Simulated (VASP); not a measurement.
Crystal: LuZn.

```
CELL_PARAMETERS angstrom
3.49100 0.00000 0.00000
0.00000 3.49100 0.00000
0.00000 0.00000 3.49100
ATOMIC_POSITIONS crystal
Lu 0.00000 0.00000 0.00000
Zn 0.50000 0.50000 0.50000
```

```yaml
Program: VASP 6.6.1
Task: relaxation of cell and atoms
Functional: LDA
Potentials_or_basis: VASP PAW PBE potentials, release 64 (Lu, Zn)
Cutoff: 600 eV
k_mesh: 6 × 6 × 6
Occupations: fermi-dirac, width 0.05 eV
Spin: spin-orbit coupling, no magnetisation
```

At the start: pressure -6.2 GPa; volume 21.27 Å³/atom.

Problem. How do energy, volume and symmetry change on relaxing?

Solution. Over 14 steps the energy falls by 40.8 meV/atom and the volume is 19.34 Å³/atom (-9.1 %); space group Pm-3m (No. 221, to 0.05 Å).

The path:
| step | energy change (eV) | largest force (eV/Å) | pressure (GPa) | volume (Å³) |
| --- | --- | --- | --- | --- |
| 1 | 0.0000 | 0.0000 | -6.19 | 42.55 |
| 2 | -0.0742 | 0.0000 | 2.95 | 37.68 |
| 3 | -0.0816 | 0.0000 | -0.05 | 38.76 |
| 4 | -0.0816 | 0.0000 | -0.06 | 38.69 |
| 5 | -0.0797 | 0.0000 | 1.16 | 38.18 |
| 6 | -0.0816 | 0.0000 | 0.19 | 38.61 |
| 7 | -0.0816 | 0.0000 | 0.18 | 38.74 |
| 8 | -0.0807 | 0.0000 | -0.70 | 39.10 |
| 9 | -0.0816 | 0.0000 | -0.18 | 38.81 |
| 10 | -0.0816 | 0.0000 | -0.16 | 38.77 |
| 11 | -0.0816 | 0.0000 | -0.12 | 38.75 |
| 12 | -0.0816 | 0.0000 | -0.10 | 38.74 |
| 13 | -0.0816 | 0.0000 | -0.09 | 38.74 |
| 14 | -0.0816 | 0.0000 | -0.02 | 38.68 |

Final structure:
```
Lu Zn
1.0
     3.38191    0.00000    0.00000
     0.00000    3.38191    0.00000
     0.00000    0.00000    3.38191
Lu Zn
1 1
Direct
  0.00000 0.00000 0.00000
  0.50000 0.50000 0.50000
```

Caveat: the PAW data sets were made with another functional, which shifts forces and pressure a little.

Timing: the LDA cell relaxation with spin-orbit coupling behind this (2 atoms in its input) needed 14 min (wall time) on one MPI rank of Intel Xeon Platinum 8259CL (Skylake/Cascade Lake). Command: `mpirun -np 1 vasp_ncl > vasp.out`. The host was shared with other jobs.
